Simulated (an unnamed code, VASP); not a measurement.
# SiP2 in two plane-wave programs, part 2 of 2

One calculation is typed for both programs; each brings its own data sets. How far apart do they land? The cell is taken from a series of runs on this material, whose earlier steps may have relaxed, scaled, displaced or heated it; both programs get it as it stands.

VASP 6.6.1 and the unnamed code.

So far: Set-up; VASP: relaxation of cell and atoms, PBEsol.

## 3. The unnamed code: relaxation of cell and atoms, PBEsol

Level of this step: the unnamed code beside VASP: Kohn-Sham DFT, plane waves, PBEsol (unnamed code).

The unnamed code runs on its PAW soft_1 files.

The same cell, functional, mesh and smearing now go to the unnamed code, which takes its cutoff from its data sets.

input.yaml

```yaml
crystal:
  lattice:
    - [5.691, 0.0, 0.0]
    - [0.0, 5.691, 0.0]
    - [0.0, 0.0, 5.691]
  atoms:
    - { symbol: Si, position: [0.0, 0.0, 0.0] }
    - { symbol: Si, position: [0.5, 0.0, 0.5] }
    - { symbol: Si, position: [0.5, 0.5, 0.0] }
    - { symbol: Si, position: [0.0, 0.5, 0.5] }
    - { symbol: P, position: [0.39064, 0.39064, 0.39064] }
    - { symbol: P, position: [0.10936, 0.60936, 0.89064] }
    - { symbol: P, position: [0.89064, 0.10936, 0.60936] }
    - { symbol: P, position: [0.60936, 0.89064, 0.10936] }
    - { symbol: P, position: [0.60936, 0.60936, 0.60936] }
    - { symbol: P, position: [0.89064, 0.39064, 0.10936] }
    - { symbol: P, position: [0.10936, 0.89064, 0.39064] }
    - { symbol: P, position: [0.39064, 0.10936, 0.89064] }
kpoints:
  mp_grid: { grid: [6, 6, 6] }
scf:
  occupations: { method: fermi_dirac, width: 0.05 }
hamiltonian:
  xc: pbesol
  pseudopotentials: { kind: paw, paw: { folder: soft_1 }, xc_functional: pbe }
relax:
  f_tol: 0.01
  max_steps: 60
  cell: { stress_tol: 0.02 }
output:
  forces: true
  stress: true
```

Command:

```bash
dft run input.yaml --threads 4 --pin off --max-ram 8192MiB --backend cpu --events-out ev --progress --plain --runs-dir out
```

Numbers of over 12 decimals in the logs are rounded to 6 here.

What it wrote:

```text
Engine: dft, aarch64-unknown-linux-gnu
Pseudopotentials: kind: paw
Pseudopotential: Si, paw, valence charge 4, recommended cutoff 420 eV (normal), soft_1/Si.paw
Pseudopotential: P, paw, valence charge 5, recommended cutoff 420 eV (normal), soft_1/P.paw
Functional definition: PBEsol
  exchange = pbesol_x
  correlation = pbesol_c
Crystal: 12 atoms, lattice volume = 184.317 Å³
Basis set: ecut = 420 eV, 3695 PW (Γ), exchange–correlation on 80×80×80 points (8 copies of the dense FFT grid, shifted against one another)
Bands: 40, of which v1, the nominal top of the filled ones, is band 28 counted from 1 (27 counted from 0)
Symmetry: 24 space group operations
Space group: Pa-3 (ITA 205), of the structure as read, at distance tolerance 5.7e-5 Å
k-points: 24 of 216
Non-local potential: Si, projectors of the file, l = 0: 2, l = 1: 2, l = 2: 1
Non-local potential: P, projectors of the file, l = 0: 2, l = 1: 2, l = 2: 1
PAW form: soft (Blöchl's): semilocal exchange-correlation on the pseudo side does not see the compensation charge
PAW frozen core: Si, regenerated for the run's functional, and the local potential with it (the file was generated under x = pbe(κ = 0.804, μ = 0.219515), c = pbe(β = 0.066725))
PAW frozen core: P, regenerated for the run's functional, and the local potential with it (the file was generated under x = pbe(κ = 0.804, μ = 0.219515), c = pbe(β = 0.066725))
PAW one-centre angular grid: Si, 110 points (default); XC on 64 Gauss nodes
PAW one-centre angular grid: P, 110 points (default); XC on 64 Gauss nodes
Initial density: superposition of atomic densities (chi_scale 0.1, normalization cell, long waves kept (reshape's long-wave potential 0.00 eV rms))
Initial wavefunctions: pseudopotential atomic-orbital guess
Functional: x = pbesol(κ = 0.804, μ = 0.123457), c = pbesol(β = 0.046)
SCF iter   1: F=—  HF=-8409.527519 eV  |F-HF|=—  |Δ(HF+E_count)|=         —  Δρ=4.44e-2  dr2=2.44e0  ethr=3.10e-3  ⟨swp⟩=9.1  Hψ=5886  notcnv=0  defer=8
preconditioner: auto → Kerker (q_TF=auto, 2.237 Å⁻¹)  [metal: Δε(μ)=0.099 eV  Ē_g=9.268 eV  σ=0.050 eV  W_gap=0.39  n_scr=32 (ndim 8)  ℏωp=20.5 eV  f_vac=0.000  D(μ)=2.09/eV (n_scr^D=6)]
SCF iter   2: F=—  HF=-8409.095397 eV  |F-HF|=—  |Δ(HF+E_count)|=   4.32e-1  Δρ=2.65e-2  dr2=9.03e-1  ethr=3.10e-3  ⟨swp⟩=1.3  Hψ=1161  notcnv=0  defer=12
SCF iter   3: F=—  HF=-8408.846819 eV  |F-HF|=—  |Δ(HF+E_count)|=   2.49e-1  Δρ=2.09e-3  dr2=6.36e-3  ethr=1.61e-3  ⟨swp⟩=3.0  Hψ=1509  notcnv=0  defer=40
SCF iter   4: F=—  HF=-8408.847883 eV  |F-HF|=—  |Δ(HF+E_count)|=   1.06e-3  Δρ=4.92e-4  dr2=5.53e-4  ethr=1.14e-5  ⟨swp⟩=2.2  Hψ=1600  notcnv=0  defer=91
SCF iter   5: F=—  HF=-8408.847948 eV  |F-HF|=—  |Δ(HF+E_count)|=   6.48e-5  Δρ=7.86e-5  dr2=1.20e-5  ethr=9.87e-7  ⟨swp⟩=2.3  Hψ=1558  notcnv=0  defer=91
SCF iter   6: F=—  HF=-8408.847836 eV  |F-HF|=—  |Δ(HF+E_count)|=   1.12e-4  Δρ=1.52e-5  dr2=3.92e-7  ethr=2.14e-8  ⟨swp⟩=2.6  Hψ=1593  notcnv=0  defer=91
SCF iter   7: F=-8408.847836 eV  HF=-8408.847836 eV  |F-HF|=1.58e-9  |Δ(HF+E_count)|=   2.56e-8  Δρ=3.07e-6  dr2=1.49e-8  ethr=1.79e-10  ⟨swp⟩=5.1  Hψ=3428  notcnv=0
SCF 1 converged in 7 iterations: F = -8408.847836 eV  dr2 = 1.49e-8
  greatest PAW one-centre occupation: 0.787 electrons in one spin orbital (limit 2), on the P atom at site 11 (counted from 0), in its partial waves of l = 0
relax step   1: F+E_penalty+E_count = -8408.84783576 eV  Δ(F+E_penalty+E_count) = +0.000e0 eV  max|allowed force component| = 3.507e-2 eV/Å  Δτ_max = 0.0000 Å  P = +0.145 GPa  Ω = 184.317 Å³  (7 SCF iters, dr2 threshold 1.00e-7 eV, accepted)
[...]
relax step   2: F+E_penalty+E_count = -8408.84834998 eV  Δ(F+E_penalty+E_count) = -5.142e-4 eV  max|allowed force component| = 1.537e-2 eV/Å  Δτ_max = 0.0014 Å  P = +0.049 GPa  Ω = 184.390 Å³  energy of the carried Pulay correction = -4.979e-6 eV  (3 SCF iters, dr2 threshold 7.69e-8 eV, accepted)
[...]
relax step   3: F+E_penalty+E_count = -8408.84846959 eV  Δ(F+E_penalty+E_count) = -1.196e-4 eV  max|allowed force component| = 2.982e-4 eV/Å  Δτ_max = 0.0011 Å  P = -0.005 GPa  Ω = 184.415 Å³  energy of the carried Pulay correction = -6.694e-6 eV  (4 SCF iters, dr2 threshold 1.48e-8 eV, accepted)
[...]
relax step   4: F+E_penalty+E_count = -8408.84847154 eV  Δ(F+E_penalty+E_count) = -1.948e-6 eV  max|allowed force component| = 2.986e-4 eV/Å  Δτ_max = 0.0000 Å  P = -0.005 GPa  Ω = 184.415 Å³  stress off target by 4.88e-3 GPa  SCF on the basis re-selected at this cell (its energy is not comparable with the rows above)  (4 SCF iters)
basis re-selected at this cell: Δ(F+E_penalty+E_count) = -1.948e-6 eV, ΔP = +0.000 GPa vs the last step (what re-selecting the basis moved, of the pressure what is left beyond the Pulay correction that the steps carried, after the strain that the cell walked since its last selection, with what the two solves' SCF thresholds leave and, on support functions, any second-order correction that the steps lacked; it is no m [...]
SCF converged after 4 iterations
Free energy (F): -8408.848472 eV
Harris-Foulkes:  -8408.848472 eV  (|F-HF|=0.00e0)
Internal energy: -8408.830007 eV  (E = F + TS)
E sigma→0 (E₀):  -8408.839239 eV
Entropy (-TS):   -0.018464 eV (-1.539 meV/atom)
Fermi energy:    9.807236 eV
--- Per-component energies (eV) ---
  E_band       = 193.493748
  E_kinetic    = 732.676364
  E_local      = -287.807072  (includes V_loc(G=0)·N_el)
  E_nonlocal   = 345.199287
  E_hartree    = 82.042806
  E_xc         = -810.974342
  E_vxc        = -693.328176  (∫ρ·V_xc dr)
  E_paw        = -6335.850094  (= ΣΔE_a)
  E_vpaw       = -67.332415  (= ΣTr[D̂ρ^β])
  E_aug_tail   = 0.000136  (compensation charges beyond the density's cutoff)
  E_ewald      = -2134.612105
  E_core_change = 0.495012  (= ΣΔE_core)
  E_smearing   = -0.018464  (= −TS)
  E_closure    = 0.000000  (closes the sum)
  Σ components = -8408.848472   (vs F -8408.848472, Δ=0.00e0)
--- Forces (eV/Å), atoms counted from 1 ---
  atom   1  Si     0.00000000    -0.00000000     0.00000000
  atom   2  Si     0.00000000    -0.00000000    -0.00000000
  atom   3  Si     0.00000000     0.00000000     0.00000000
  atom   4  Si     0.00000000    -0.00000000     0.00000000
  atom   5  P     -0.00029860    -0.00029860    -0.00029860
  atom   6  P      0.00029860     0.00029860    -0.00029860
  atom   7  P     -0.00029860     0.00029860     0.00029860
  atom   8  P      0.00029860    -0.00029860     0.00029860
  atom   9  P      0.00029860     0.00029860     0.00029860
  atom  10  P     -0.00029860    -0.00029860     0.00029860
  atom  11  P      0.00029860    -0.00029860    -0.00029860
  atom  12  P     -0.00029860     0.00029860    -0.00029860
  max |Σ_I F_I| component: 6.48e-17 eV/Å
--- Stress (GPa, compression-positive) ---
       -0.004880       0.000000       0.000000
        0.000000      -0.004880       0.000000
        0.000000       0.000000      -0.004880
  P = ⅓ Tr σ = -0.0049 GPa (-0.049 kbar)
--- Relaxed structure (3 steps of the walk, 3 accepted, 1 SCFs on fresh bases) ---
  F+E_penalty+E_count = -8408.84847154 eV   max|allowed force component| = 2.986e-4 eV/Å   (the final SCF, on the basis selected at the relaxed cell)
  cell:  # Å, volume = 184.4149 Å³
    - [5.692006, 0, 0.0]
    - [0, 5.692006, 0.0]
    - [0.0, 0.0, 5.692006]
  atoms:
    - { symbol: Si, position: [0, 0, 0] }
    - { symbol: Si, position: [0.5, 0, 0.5] }
    - { symbol: Si, position: [0.5, 0.5, 0] }
    - { symbol: Si, position: [0, 0.5, 0.5] }
    - { symbol: P, position: [0.390391, 0.390391, 0.390391] }
    - { symbol: P, position: [0.109609, 0.609609, 0.890391] }
    - { symbol: P, position: [0.890391, 0.109609, 0.609609] }
    - { symbol: P, position: [0.609609, 0.890391, 0.109609] }
    - { symbol: P, position: [0.609609, 0.609609, 0.609609] }
    - { symbol: P, position: [0.890391, 0.390391, 0.109609] }
    - { symbol: P, position: [0.109609, 0.890391, 0.390391] }
    - { symbol: P, position: [0.390391, 0.109609, 0.890391] }
```

The job ended after 7 s (4 threads of Arm Neoverse V2, shared host; peak memory 0.55 GiB).

In the SCF lines HF is the Harris–Foulkes energy and dr2 the Hartree energy of the density residual, in eV; the loop may stop once dr2 is under the threshold and the program's other checks hold. Hψ counts applications of the Hamiltonian.

## 4. Differences

Known differences besides the potentials themselves: the cutoff is 420 eV in the unnamed code and 500 eV in VASP; the unnamed code makes its cores anew for this functional, VASP keeps those of its PBE data sets; the unnamed code adds a Pulay correction to the stress that steers its cell, VASP none. Total energies have different zeros and are not compared.

Compared:

```
                                         quantity  unnamed   VASP  difference
                                      volume (Å³)  184.41  184.49     -0.04 %
edge a after relaxation, in the typed setting (Å)   5.692   5.693     -0.01 %
```

## 5. Results

| Property | Result |
| --- | --- |
| difference in volume (relaxation of cell and atoms, PBEsol) | -0.038 % |

What this shows: The difference in volume is -0.038 % (relaxation of cell and atoms, PBEsol), within the 1.2 % picked in this series as the mark of a large difference, as far as the stopping tolerances let one tell. 2 further pairs of this series are not shown here. Such differences can come from data sets, numerical settings and the points named under the comparisons, not from the functional's error against experiment.

[Lines on the potential files, build, host, timing and source positions are cut from VASP's logs without a mark.]

[Logs are printed without paths, hosts, clocks, repeated set-up lines and the standing remarks that a program may print on its own settings, such as how far it seeks lower states.]

[Hosts, paths, dates, database ids (printed as entryN), source tags and the programs' standing remarks are cut or masked in the printed files.]

[VASP runs that did not converge can be left out without a line of their own.]
